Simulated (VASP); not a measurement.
# LaHg2 (P6/mmm) in VASP: single point with PBEsol

Aim: the single point of LaHg2 with PBEsol.

Everything below comes from runs of VASP 6.6.1. Logs are shortened: lines on timing, memory, paths and dates and some standing lists are left out, and cuts for length are marked.

### Step 1. The cell of the first run

It takes space group P6/mmm (No. 191, hexagonal). The conventional cell has a = 4.958 Å, b = 4.958 Å, c = 3.640 Å, α = 90.00°, β = 90.00°, γ = 120.00°. Within 4.5 Å of La (site symmetry 6/mmm) lie 12 Hg at 3.39 Å and 2 La at 3.64 Å. Hg (site symmetry -6m2) has 5 Hg at 2.86 to 3.64 Å and 6 La at 3.39 Å within 3.8 Å.

### Step 2. Single point, PBEsol

The input, INCAR:

```
PREC = Accurate
ENCUT = 500
EDIFF = 1E-6
ISMEAR = 0
SIGMA = 0.05
LREAL = False
LASPH = True
NELM = 200
ALGO = Normal
ISIF = 2
LWAVE = False
LCHARG = False
GGA = PS
NBANDS = 24
GGA_COMPAT = False
LMAXMIX = 6
```

The input, KPOINTS:

```
Automatic mesh
0
Gamma
  5 5 6
```

The input, POSCAR:

```
LaHg2
1.0
    4.9580000000      0.0000000000      0.0000000000
   -2.4790000000      4.2937540000      0.0000000000
    0.0000000000      0.0000000000      3.6400000000
La Hg
1 2
Direct
    0.0000000000      0.0000000000      0.0000000000
    0.3333333333      0.6666666667      0.5000000000
    0.6666666667      0.3333333333      0.5000000000
```

Potentials or basis: VASP PAW PBE potentials, release 64 (La, Hg).

Started as:

```sh
> cat potpaw_PBE.64/La/POTCAR potpaw_PBE.64/Hg/POTCAR > POTCAR
> mpirun -np 1 vasp_std > vasp.out
```

OUTCAR:

```text
PREC = Accurate
   ENCUT = 500
   EDIFF = 1E-6
   ISMEAR = 0
   LREAL = False
   LASPH = True
   NELM = 200
   ISIF = 2
   GGA = PS

 ion  position               nearest neighbor table
   1  0.000  0.000  0.000-   2 3.39   3 3.39   2 3.39   3 3.39   3 3.39   3 3.39   2 3.39   2 3.39
                             3 3.39   3 3.39   2 3.39   2 3.39
   2  0.333  0.667  0.500-   3 2.86   3 2.86   3 2.86   1 3.39   1 3.39   1 3.39   1 3.39   1 3.39
                             1 3.39
   3  0.667  0.333  0.500-   2 2.86   2 2.86   2 2.86   1 3.39   1 3.39   1 3.39   1 3.39   1 3.39
                             1 3.39

  LATTYP: Found a hexagonal cell.
 ALAT       =     4.9580000000
 C/A-ratio  =     0.7341670028

  Lattice vectors:

 A1 = (   4.9580000000,   0.0000000000,   0.0000000000)
 A2 = (  -2.4790000000,   4.2937540000,   0.0000000000)
 A3 = (   0.0000000000,   0.0000000000,   3.6400000000)

Analysis of symmetry for initial positions (statically):
=====================================================================
 Subroutine PRICEL returns:
 Original cell was already a primitive cell.

 Routine SETGRP: Setting up the symmetry group for a
 hexagonal supercell.

 Subroutine GETGRP returns: Found 24 space group operations
 (whereof 24 operations were pure point group operations)
 out of a pool of 24 trial point group operations.

The static configuration has the point symmetry D_6h.

Analysis of symmetry for dynamics (positions and initial velocities):
=====================================================================
 Subroutine PRICEL returns:
 Original cell was already a primitive cell.

 Routine SETGRP: Setting up the symmetry group for a
 hexagonal supercell.

 Subroutine GETGRP returns: Found 24 space group operations
 (whereof 24 operations were pure point group operations)
 out of a pool of 24 trial point group operations.

The dynamic configuration has the point symmetry D_6h.

 Subroutine INISYM returns: Found 24 space group operations
 (whereof 24 operations are pure point group operations),
 and found     1 'primitive' translations

----------------------------------------------------------------------------------------

                                     Primitive cell

  volume of cell :      77.4899

  direct lattice vectors                    reciprocal lattice vectors
     4.958000000  0.000000000  0.000000000     0.201694232  0.116448218  0.000000000
    -2.479000000  4.293754000  0.000000000     0.000000000  0.232896435  0.000000000
     0.000000000  0.000000000  3.640000000     0.000000000  0.000000000  0.274725275

  length of vectors
     4.958000000  4.958000042  3.640000000     0.232896437  0.232896435  0.274725275

  position of ions in fractional coordinates (direct lattice)
     0.000000000  0.000000000  0.000000000
     0.333333333  0.666666667  0.500000000
     0.666666667  0.333333333  0.500000000

  ion indices of the primitive-cell ions
   primitive index   ion index
                 1           1
                 2           2
                 3           3

----------------------------------------------------------------------------------------

 KPOINTS: Automatic mesh

Automatic generation of k-mesh.
 Grid dimensions read from file:
 generate k-points for:    5    5    6

 Generating k-lattice:

  Cartesian coordinates                     Fractional coordinates (reciprocal lattice)
     0.040338846  0.023289644  0.000000000     0.200000000  0.000000000  0.000000000
     0.000000000  0.046579287  0.000000000     0.000000000  0.200000000  0.000000000
     0.000000000  0.000000000  0.045787546     0.000000000  0.000000000  0.166666667

  Length of vectors
     0.046579287  0.046579287  0.045787546

  Shift w.r.t. Gamma in fractional coordinates (k-lattice)
     0.000000000  0.000000000  0.000000000

 Subroutine IBZKPT returns following result:
 ===========================================

 Found     20 irreducible k-points:

 Following reciprocal coordinates:
            Coordinates               Weight
  0.000000  0.000000  0.000000      1.000000
  0.200000 -0.000000  0.000000      6.000000
  0.400000  0.000000  0.000000      6.000000
  0.200000  0.200000  0.000000      6.000000
  0.400000  0.200000  0.000000      6.000000
  0.000000  0.000000  0.166667      2.000000
[... 12 lines left out ...]
  0.200000  0.200000  0.500000      6.000000
  0.400000  0.200000  0.500000      6.000000
   k-points           NKPTS =     20   k-points in BZ     NKDIM =     20   number of bands    NBANDS=     24
   number of dos      NEDOS =    301   number of ions     NIONS =      3
   total plane-waves  NPLWV =  36288
   dimension x,y,z NGX =    36 NGY =   36 NGZ =   28
   dimension x,y,z NGXF=    72 NGYF=   72 NGZF=   56
   ions per type =               1   2
   NGX,Y,Z   is equivalent  to a cutoff of  12.07, 12.07, 12.79 a.u.
   NGXF,Y,Z  is equivalent  to a cutoff of  24.14, 24.14, 25.58 a.u.
 SYSTEM =  unknown system
   PREC   = accura    normal or accurate (medium, high low for compatibility)
   ISTART =      0    job   : 0-new  1-cont  2-samecut
   ICHARG =      2    charge: 1-file 2-atom 10-const
   ISPIN  =      1    spin polarized calculation?
   LNONCOLLINEAR =      F non collinear calculations
   LSORBIT =      F    spin-orbit coupling
   LASPH  =      T    aspherical Exc in radial PAW
   ENCUT  =  500.0 eV  36.75 Ry    6.06 a.u.   9.04  9.04  6.64*2*pi/ulx,y,z
   NELM   =    200;   NELMIN=  2; NELMDL= -5     # of ELM steps
   EDIFF  = 0.1E-05   stopping-criterion for ELM
   LREAL  =      F    real-space projection
   EDIFFG = 0.1E-04   stopping-criterion for IOM
   NSW    =      0    number of steps for IOM
   IBRION =     -1    ionic relax: 0-MD 1-quasi-New 2-CG
   NFREE  =      0    steps in history (QN), initial steepest desc. (CG)
   ISIF   =      2    stress and relaxation
   ISYM   =      2    0-nonsym 1-usesym 2-fastsym
   POTIM  = 0.5000    time-step for ionic-motion
   TEBEG  =    0.0;   TEEND  =   0.0 temperature during run
   PSTRESS=    0.0 pullay stress
   NELECT =      35.0000    total number of electrons
   NUPDOWN=      -1.0000    fix difference up-down
   EMIN   =  10.00;   EMAX   =-10.00  energy-range for DOS
   EFERMI =   0.00;   METHOD = LEGACY
   ISMEAR =     0;   SIGMA  =   0.05  broadening in eV -4-tet -1-fermi 0-gaus
   EFERMI_NEDOS =   21; number of points for ismear=-14 and -15
   IALGO  =     38    algorithm
   IMIX   =      4    mixing-type and parameters
     AMIX     =   0.40;   BMIX     =  1.00
     AMIX_MAG =   1.60;   BMIX_MAG =  1.00
  volume/ion in A,a.u.               =      25.83       174.31
  Fermi-wavevector in a.u.,A,eV,Ry     =   1.256076  2.373639 21.466269  1.577726
  Thomas-Fermi vector in A             =   2.389801
   LORBIT       =      0    0 simple, 1 ext, 2 COOP (PROOUT), +10 PAW based schemes
   GGA     = PS    functional components
   LHFCALC =     F    Hartree Fock is set to
   AEXX    =    0.0000 exact exchange contribution
   IVDW    =     0    specifies the selected vdW correction
   LEPSILON=     F    determine dielectric tensor
   LRPA    =     F    only Hartree local field effects (RPA)
 non-spin polarized calculation
 Gauss-broadening in eV      SIGMA  =   0.05
  energy-cutoff  :      500.00
  volume of cell :       77.49
 maximum number of plane-waves:      1993
   NGX = 19   NGY = 19   NGZ = 13

 number of electron      34.9999996 magnetization

 Free energy of the ion-electron system (eV)
  ---------------------------------------------------
  ext. energy  EPLUGINS =         0.00000000
  ---------------------------------------------------
  free energy    TOTEN  =        -8.23374013 eV

  energy without entropy =       -8.23162707  energy(sigma->0) =       -8.23268360

 E-fermi :   5.8298     XC(G=0): -10.8442

 val. band max:        5.8148381538   @ k =   0.4000   0.0000   0.3333
 cond. band min:       5.9283781499   @ k =   0.4000   0.2000   0.3333
 fundamental gap:      0.1135399961
 Fermi energy:         5.8298263918

 k-point     1 :       0.0000    0.0000    0.0000
  band No.  band energies     occupation
      1     -27.2377      2.00000
      2     -10.9557      2.00000
      3     -10.9557      2.00000
      4     -10.5114      2.00000
      5      -2.7629      2.00000
      6      -1.9228      2.00000
[... 16 lines left out ...]
     23       7.6992      0.00000
     24       7.7387      0.00000

 k-point     2 :       0.2000   -0.0000    0.0000
  band No.  band energies     occupation
      1     -27.2359      2.00000
      2     -11.0048      2.00000
      3     -10.9597      2.00000
      4     -10.5130      2.00000
      5      -2.4818      2.00000
      6      -2.0409      2.00000
[... 16 lines left out ...]
     23       7.7061      0.00000
     24       7.7075      0.00000

 k-point     3 :       0.4000    0.0000    0.0000
  band No.  band energies     occupation
      1     -27.2330      2.00000
      2     -11.0788      2.00000
      3     -10.9663      2.00000
      4     -10.5159      2.00000
      5      -2.4492      2.00000
      6      -2.2031      2.00000
[... 16 lines left out ...]
     23       7.7262      0.00000
     24       7.7581      0.00000

 k-point     4 :       0.2000    0.2000    0.0000
  band No.  band energies     occupation
      1     -27.2335      2.00000
      2     -11.0509      2.00000
      3     -10.9792      2.00000
      4     -10.5153      2.00000
      5      -2.3955      2.00000
      6      -2.1860      2.00000
[... 16 lines left out ...]
     23       7.6556      0.00000
     24       7.7308      0.00000

 k-point     5 :       0.4000    0.2000    0.0000
  band No.  band energies     occupation
      1     -27.2321      2.00000
      2     -11.0688      2.00000
      3     -10.9997      2.00000
      4     -10.5168      2.00000
      5      -2.5379      2.00000
      6      -2.2116      2.00000
[... 16 lines left out ...]
     23       7.6454      0.00000
     24       7.7765      0.00000

 k-point     6 :       0.0000    0.0000    0.1667
  band No.  band energies     occupation
      1     -27.2143      2.00000
      2     -10.9221      2.00000
      3     -10.9221      2.00000
      4     -10.7955      2.00000
      5      -2.5762      2.00000
      6      -1.8034      2.00000
[... 16 lines left out ...]
     23       7.7050      0.00000
     24       7.7478      0.00000
[... 271 lines left out ...]
 k-point    17 :       0.2000   -0.0000    0.5000
  band No.  band energies     occupation
      1     -27.1419      2.00000
      2     -11.5280      2.00000
      3     -10.8460      2.00000
      4     -10.8306      2.00000
      5      -2.4500      2.00000
      6      -2.0360      2.00000
[... 16 lines left out ...]
     23       7.6673      0.00000
     24       7.7793      0.00000

 k-point    18 :       0.4000    0.0000    0.5000
  band No.  band energies     occupation
      1     -27.1404      2.00000
      2     -11.4998      2.00000
      3     -10.8892      2.00000
      4     -10.8499      2.00000
      5      -2.4389      2.00000
      6      -2.2198      2.00000
[... 16 lines left out ...]
     23       7.6547      0.00000
     24       7.7262      0.00000

 k-point    19 :       0.2000    0.2000    0.5000
  band No.  band energies     occupation
      1     -27.1407      2.00000
      2     -11.5054      2.00000
      3     -10.8759      2.00000
      4     -10.8514      2.00000
      5      -2.5055      2.00000
      6      -2.0922      2.00000
[... 16 lines left out ...]
     23       7.6255      0.00000
     24       7.7320      0.00000

 k-point    20 :       0.4000    0.2000    0.5000
  band No.  band energies     occupation
      1     -27.1399      2.00000
      2     -11.4923      2.00000
      3     -10.8912      2.00000
      4     -10.8670      2.00000
      5      -2.4052      2.00000
      6      -2.1419      2.00000
[... 16 lines left out ...]
     23       7.6042      0.00000
     24       7.7160      0.00000

------------------------ aborting loop because EDIFF is reached ----------------------------------------

  FORCE on cell =-STRESS in cart. coord.  units (eV):
  Direction    XX          YY          ZZ          XY          YZ          ZX
  --------------------------------------------------------------------------------------
  -------------------------------------------------------------------------------------
  Total        0.0974214      0.0974214     -1.1217941      0.0000000     -0.0000000      0.0000000
  in kB        2.0142800      2.0142800    -23.1941606      0.0000000     -0.0000000      0.0000000
  external PRESSURE =      -6.3885335 kB  Pullay stress =       0.0000000 kB

 VOLUME and BASIS-vectors are now :
 -----------------------------------------------------------------------------
  energy-cutoff  :      500.00
  volume of cell :       77.49
      direct lattice vectors                 reciprocal lattice vectors
     4.958000000  0.000000000  0.000000000     0.201694232  0.116448218  0.000000000
    -2.479000000  4.293754000  0.000000000     0.000000000  0.232896435  0.000000000
     0.000000000  0.000000000  3.640000000     0.000000000  0.000000000  0.274725275

 POSITION                                       TOTAL-FORCE (eV/Angst)
 -----------------------------------------------------------------------------------
      0.00000      0.00000      0.00000        -0.000000      0.000000      0.000000
     -0.00000      2.86250      1.82000         0.000000      0.000000     -0.000000
      2.47900      1.43125      1.82000        -0.000000     -0.000000      0.000000
 -----------------------------------------------------------------------------------
    total drift:                                0.000000     -0.000000     -0.000000

  FREE ENERGIE OF THE ION-ELECTRON SYSTEM (eV)
  ---------------------------------------------------
  free  energy   TOTEN  =        -8.2337401342 eV

  energy  without entropy=       -8.2316270668  energy(sigma->0) =       -8.23268360
```

Run time: 83 s. Hardware: 1 thread of Intel Xeon 8259CL, shared host; peak memory 0.21 GiB.

What came out:

```
Free energy            : -8.2337 eV
Pressure               : -0.6 GPa
Band gap on the k mesh : zero (an odd number of electrons rules out a gap without spin polarisation)
```

Stress tensor (GPa, compression positive):
```
 0.20  0.00  0.00
 0.00  0.20  0.00
 0.00  0.00 -2.32
```

Caveat: the PAW data sets were made with another functional, which shifts forces and pressure a little; spin-orbit coupling is left out, which moves the levels of the heavy elements.

The gap in the log of VASP goes by the Fermi energy; the results here count the filled bands.